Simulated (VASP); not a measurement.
# Bi2Te2O (P4/nmm) in VASP: reference runs

Aim: a first look at Bi2Te2O with PBE, on the cell as given and on a disturbed one.

Everything below comes from runs of VASP 6.6.1. Logs are shortened: lines on timing, memory, paths and dates and some standing lists are left out, and cuts for length are marked.

**1. The crystal as given**

Symmetry: P4/nmm, No. 129, tetragonal system. Conventional cell: a = 4.225 Å, b = 4.225 Å, c = 16.348 Å, α = 90.00°, β = 90.00°, γ = 90.00°. Bi (site symmetry 4mm) is surrounded by 4 O at 2.42 Å. Around Bi (site symmetry 4mm) lie 5 Te at 2.90 to 3.12 Å. Around Te (site symmetry 4mm) lie 1 Bi at 2.90 Å. Te (site symmetry 4mm) has 4 Bi at 3.12 Å as nearest neighbours. Around O (site symmetry -4m2) lie 4 Bi at 2.42 Å.

The cell comes from a database or a generator and needn't be the stable form of this composition.

**2. Single point, PBE**

Input file INCAR:

```
SYSTEM = Bi2Te2O
PREC = Accurate
ENCUT = 520
EDIFF = 1E-7
ISMEAR = -1
SIGMA = 0.05
LREAL = .FALSE.
LASPH = .TRUE.
NELM = 100
ALGO = Normal
ISIF = 2
LWAVE = .FALSE.
LCHARG = .FALSE.
GGA = PE
NBANDS = 59
```

Input file KPOINTS:

```
Automatic mesh
0
G
  6 6 2
  0 0 0
```

Input file POSCAR:

```
Bi2Te2O
1.0
    4.2248270000      0.0000000000      0.0000000000
    0.0000000000      4.2248270000      0.0000000000
    0.0000000000      0.0000000000     16.3475700000
Bi Te O
4 4 2
Direct
    0.5000000000      0.0000000000      0.5724650000
    0.0000000000      0.5000000000      0.4275350000
    0.0000000000      0.5000000000      0.8536080000
    0.5000000000      0.0000000000      0.1463920000
    0.0000000000      0.5000000000      0.6762160000
    0.5000000000      0.0000000000      0.3237840000
    0.5000000000      0.0000000000      0.9091720000
    0.0000000000      0.5000000000      0.0908280000
    0.5000000000      0.5000000000      0.5000000000
    0.0000000000      0.0000000000      0.5000000000
```

Potentials or basis: VASP PAW PBE potentials, release 64 (Bi_d, Te, O).

Launch:

```bash
> cat potpaw_PBE.64/Bi_d/POTCAR potpaw_PBE.64/Te/POTCAR potpaw_PBE.64/O/POTCAR > POTCAR
> mpirun -np 1 vasp_std > vasp.out
```

OUTCAR:

```text
SYSTEM = Bi2Te2O
   PREC = Accurate
   ENCUT = 520
   EDIFF = 1E-7
   ISMEAR = -1
   LREAL = .FALSE.
   LASPH = .TRUE.
   NELM = 100
   ISIF = 2
   GGA = PE

 ion  position               nearest neighbor table
   1  0.500  0.000  0.572-   9 2.42  10 2.42   9 2.42  10 2.42   5 3.44   5 3.44   5 3.44   5 3.44
                             2 3.81   2 3.81   2 3.81   2 3.81
   2  0.000  0.500  0.428-   9 2.42  10 2.42  10 2.42   9 2.42   6 3.44   6 3.44   6 3.44   6 3.44
                             1 3.81   1 3.81   1 3.81   1 3.81
   3  0.000  0.500  0.854-   5 2.90   7 3.12   7 3.12   7 3.12   7 3.12
   4  0.500  0.000  0.146-   6 2.90   8 3.12   8 3.12   8 3.12   8 3.12
   5  0.000  0.500  0.676-   3 2.90   1 3.44   1 3.44   1 3.44   1 3.44
   6  0.500  0.000  0.324-   4 2.90   2 3.44   2 3.44   2 3.44   2 3.44
   7  0.500  0.000  0.909-   3 3.12   3 3.12   3 3.12   3 3.12
   8  0.000  0.500  0.091-   4 3.12   4 3.12   4 3.12   4 3.12
   9  0.500  0.500  0.500-   1 2.42   2 2.42   1 2.42   2 2.42
  10  0.000  0.000  0.500-   1 2.42   2 2.42   2 2.42   1 2.42

  LATTYP: Found a simple tetragonal cell.
 ALAT       =     4.2248270000
 C/A-ratio  =     3.8694057769

  Lattice vectors:

 A1 = (   4.2248270000,   0.0000000000,   0.0000000000)
 A2 = (   0.0000000000,   4.2248270000,   0.0000000000)
 A3 = (   0.0000000000,   0.0000000000,  16.3475700000)

Analysis of symmetry for initial positions (statically):
=====================================================================
 Subroutine PRICEL returns:
 Original cell was already a primitive cell.

 Routine SETGRP: Setting up the symmetry group for a
 simple tetragonal supercell.

 Subroutine GETGRP returns: Found 16 space group operations
 (whereof  8 operations were pure point group operations)
 out of a pool of 16 trial point group operations.

The static configuration has the point symmetry D_2d.
 The point group associated with its full space group is D_4h.

Analysis of symmetry for dynamics (positions and initial velocities):
=====================================================================
 Subroutine PRICEL returns:
 Original cell was already a primitive cell.

 Routine SETGRP: Setting up the symmetry group for a
 simple tetragonal supercell.

 Subroutine GETGRP returns: Found 16 space group operations
 (whereof  8 operations were pure point group operations)
 out of a pool of 16 trial point group operations.

The dynamic configuration has the point symmetry D_2d.
 The point group associated with its full space group is D_4h.

 Subroutine INISYM returns: Found 16 space group operations
 (whereof  8 operations are pure point group operations),
 and found     1 'primitive' translations

----------------------------------------------------------------------------------------

                                     Primitive cell

  volume of cell :     291.7904

  direct lattice vectors                    reciprocal lattice vectors
     4.224827000  0.000000000  0.000000000     0.236696082  0.000000000  0.000000000
     0.000000000  4.224827000  0.000000000     0.000000000  0.236696082  0.000000000
     0.000000000  0.000000000 16.347570000     0.000000000  0.000000000  0.061171171

  length of vectors
     4.224827000  4.224827000 16.347570000     0.236696082  0.236696082  0.061171171

  position of ions in fractional coordinates (direct lattice)
     0.500000000  0.000000000  0.572465000
     0.000000000  0.500000000  0.427535000
     0.000000000  0.500000000  0.853608000
     0.500000000  0.000000000  0.146392000
     0.000000000  0.500000000  0.676216000
     0.500000000  0.000000000  0.323784000
     0.500000000  0.000000000  0.909172000
     0.000000000  0.500000000  0.090828000
     0.500000000  0.500000000  0.500000000
     0.000000000  0.000000000  0.500000000

  ion indices of the primitive-cell ions
   primitive index   ion index
                 1           1
                 2           2
                 3           3
                 4           4
                 5           5
                 6           6
                 7           7
                 8           8
                 9           9
                10          10

----------------------------------------------------------------------------------------

 KPOINTS: Automatic mesh

Automatic generation of k-mesh.
 Grid dimensions read from file:
 generate k-points for:    6    6    2

 Generating k-lattice:

  Cartesian coordinates                     Fractional coordinates (reciprocal lattice)
     0.039449347  0.000000000  0.000000000     0.166666667  0.000000000  0.000000000
     0.000000000  0.039449347  0.000000000     0.000000000  0.166666667  0.000000000
     0.000000000  0.000000000  0.030585586     0.000000000  0.000000000  0.500000000

  Length of vectors
     0.039449347  0.039449347  0.030585586

  Shift w.r.t. Gamma in fractional coordinates (k-lattice)
     0.000000000  0.000000000  0.000000000

 Subroutine IBZKPT returns following result:
 ===========================================

 Found     20 irreducible k-points:

 Following reciprocal coordinates:
            Coordinates               Weight
  0.000000  0.000000  0.000000      1.000000
  0.166667  0.000000  0.000000      4.000000
  0.333333  0.000000  0.000000      4.000000
  0.500000  0.000000  0.000000      2.000000
  0.166667  0.166667  0.000000      4.000000
  0.333333  0.166667  0.000000      8.000000
[... 12 lines left out ...]
  0.500000  0.333333  0.500000      4.000000
  0.500000  0.500000  0.500000      1.000000
   k-points           NKPTS =     20   k-points in BZ     NKDIM =     20   number of bands    NBANDS=     59
   number of dos      NEDOS =    301   number of ions     NIONS =     10
   total plane-waves  NPLWV = 129024
   dimension x,y,z NGX =    32 NGY =   32 NGZ =  126
   dimension x,y,z NGXF=    64 NGYF=   64 NGZF=  252
   ions per type =               4   4   2
   NGX,Y,Z   is equivalent  to a cutoff of  12.59, 12.59, 12.81 a.u.
   NGXF,Y,Z  is equivalent  to a cutoff of  25.18, 25.18, 25.63 a.u.
 SYSTEM =  Bi2Te2O
   PREC   = accura    normal or accurate (medium, high low for compatibility)
   ISTART =      0    job   : 0-new  1-cont  2-samecut
   ICHARG =      2    charge: 1-file 2-atom 10-const
   ISPIN  =      1    spin polarized calculation?
   LNONCOLLINEAR =      F non collinear calculations
   LSORBIT =      F    spin-orbit coupling
   LASPH  =      T    aspherical Exc in radial PAW
   ENCUT  =  520.0 eV  38.22 Ry    6.18 a.u.   7.86  7.86 30.40*2*pi/ulx,y,z
   NELM   =    100;   NELMIN=  2; NELMDL= -5     # of ELM steps
   EDIFF  = 0.1E-06   stopping-criterion for ELM
   LREAL  =      F    real-space projection
   EDIFFG = 0.1E-05   stopping-criterion for IOM
   NSW    =      0    number of steps for IOM
   IBRION =     -1    ionic relax: 0-MD 1-quasi-New 2-CG
   NFREE  =      0    steps in history (QN), initial steepest desc. (CG)
   ISIF   =      2    stress and relaxation
   ISYM   =      2    0-nonsym 1-usesym 2-fastsym
   POTIM  = 0.5000    time-step for ionic-motion
   TEBEG  =    0.0;   TEEND  =   0.0 temperature during run
   PSTRESS=    0.0 pullay stress
   NELECT =      96.0000    total number of electrons
   NUPDOWN=      -1.0000    fix difference up-down
   EMIN   =  10.00;   EMAX   =-10.00  energy-range for DOS
   EFERMI =   0.00;   METHOD = LEGACY
   ISMEAR =    -1;   SIGMA  =   0.05  broadening in eV -4-tet -1-fermi 0-gaus
   EFERMI_NEDOS =   21; number of points for ismear=-14 and -15
   IALGO  =     38    algorithm
   IMIX   =      4    mixing-type and parameters
     AMIX     =   0.40;   BMIX     =  1.00
     AMIX_MAG =   1.60;   BMIX_MAG =  1.00
  volume/ion in A,a.u.               =      29.18       196.91
  Fermi-wavevector in a.u.,A,eV,Ry     =   1.130164  2.135701 17.378329  1.277271
  Thomas-Fermi vector in A             =   2.266860
   LORBIT       =      0    0 simple, 1 ext, 2 COOP (PROOUT), +10 PAW based schemes
   GGA     = PE    functional components
   LHFCALC =     F    Hartree Fock is set to
   AEXX    =    0.0000 exact exchange contribution
   IVDW    =     0    specifies the selected vdW correction
   LEPSILON=     F    determine dielectric tensor
   LRPA    =     F    only Hartree local field effects (RPA)
 non-spin polarized calculation
  energy-cutoff  :      520.00
  volume of cell :      291.79
 maximum number of plane-waves:      7904
 NGX is ok and might be reduce to    32
   NGX = 15   NGY = 15   NGZ = 61

 number of electron      96.0000007 magnetization

 Free energy of the ion-electron system (eV)
  ---------------------------------------------------
  ext. energy  EPLUGINS =         0.00000000
  ---------------------------------------------------
  free energy    TOTEN  =       -42.83185082 eV

  energy without entropy =      -42.83126883  energy(sigma->0) =      -42.83155983

 E-fermi :   5.8028     XC(G=0):  -9.3544

 val. band max:        5.5268919032   @ k =   0.3333   0.0000   0.5000
 cond. band min:       5.9946046090   @ k =   0.0000   0.0000   0.0000
 fundamental gap:      0.4677127058
 Fermi energy:         5.8027887874

 k-point     1 :       0.0000    0.0000    0.0000
  band No.  band energies     occupation
      1     -17.6437      2.00000
      2     -17.5862      2.00000
      3     -17.5720      2.00000
      4     -17.5720      2.00000
      5     -17.5656      2.00000
      6     -17.5268      2.00000
[... 51 lines left out ...]
     58       9.7238      0.00000
     59       9.8178      0.00000

 k-point     2 :       0.1667    0.0000    0.0000
  band No.  band energies     occupation
      1     -17.6423      2.00000
      2     -17.5828      2.00000
      3     -17.5707      2.00000
      4     -17.5677      2.00000
      5     -17.5609      2.00000
      6     -17.5395      2.00000
[... 1105 lines left out ...]
     58       9.8802      0.00000
     59      10.3245      0.00000

 k-point    20 :       0.5000    0.5000    0.5000
  band No.  band energies     occupation
      1     -17.6534      2.00000
      2     -17.6534      2.00000
      3     -17.5625      2.00000
      4     -17.5625      2.00000
      5     -17.5210      2.00000
      6     -17.5210      2.00000
[... 51 lines left out ...]
     58       9.4877      0.00000
     59      10.1505      0.00000

------------------------ aborting loop because EDIFF is reached ----------------------------------------

  FORCE on cell =-STRESS in cart. coord.  units (eV):
  Direction    XX          YY          ZZ          XY          YZ          ZX
  --------------------------------------------------------------------------------------
  -------------------------------------------------------------------------------------
  Total       -0.0264729     -0.0264729      0.0062389      0.0000000      0.0000000     -0.0000000
  in kB       -0.1453586     -0.1453586      0.0342566      0.0000000      0.0000000     -0.0000000
  external PRESSURE =      -0.0854869 kB  Pullay stress =       0.0000000 kB

 VOLUME and BASIS-vectors are now :
 -----------------------------------------------------------------------------
  energy-cutoff  :      520.00
  volume of cell :      291.79
      direct lattice vectors                 reciprocal lattice vectors
     4.224827000  0.000000000  0.000000000     0.236696082  0.000000000  0.000000000
     0.000000000  4.224827000  0.000000000     0.000000000  0.236696082  0.000000000
     0.000000000  0.000000000 16.347570000     0.000000000  0.000000000  0.061171171

 POSITION                                       TOTAL-FORCE (eV/Angst)
 -----------------------------------------------------------------------------------
      2.11241      0.00000      9.35841         0.000000      0.000000      0.060150
      0.00000      2.11241      6.98916        -0.000000      0.000000     -0.060150
      0.00000      2.11241     13.95442        -0.000000     -0.000000      0.007338
      2.11241      0.00000      2.39315        -0.000000      0.000000     -0.007338
      0.00000      2.11241     11.05449        -0.000000     -0.000000      0.032493
      2.11241      0.00000      5.29308        -0.000000      0.000000     -0.032493
      2.11241      0.00000     14.86275         0.000000     -0.000000     -0.070973
      0.00000      2.11241      1.48482        -0.000000      0.000000      0.070973
      2.11241      2.11241      8.17379        -0.000000      0.000000     -0.000000
      0.00000      0.00000      8.17379        -0.000000      0.000000     -0.000000
 -----------------------------------------------------------------------------------
    total drift:                                0.000000      0.000000      0.000000

  FREE ENERGIE OF THE ION-ELECTRON SYSTEM (eV)
  ---------------------------------------------------
  free  energy   TOTEN  =       -42.8318508210 eV

  energy  without entropy=      -42.8312688325  energy(sigma->0) =      -42.83155983
```

It took 6.5 min on 1 thread of Intel Xeon Platinum 8375C at 2.90GHz (Ice Lake), shared host; peak memory 0.51 GiB.

What came out:

* Free energy: -42.8319 eV
* Pressure: 0.0 GPa
* Largest force: 0.071 eV/Å
* Band gap on the k mesh: 0.47 eV, indirect (least direct gap 0.73 eV)

Forces in eV/Å, atoms in the order of the input:
```
Bi   0.000  0.000  0.060
Bi   0.000  0.000 -0.060
Bi   0.000  0.000  0.007
Bi   0.000  0.000 -0.007
Te   0.000  0.000  0.032
Te   0.000  0.000 -0.032
Te   0.000  0.000 -0.071
Te   0.000  0.000  0.071
O    0.000  0.000  0.000
O    0.000  0.000  0.000
```

Caveat: spin-orbit coupling is left out, which as a rule narrows the gap of such compounds by several tenths of an eV; this functional lacks dispersion, which binds the layers, so the pressure and a relaxed spacing across them are unreliable.

(Continued in part 2 of 2.)
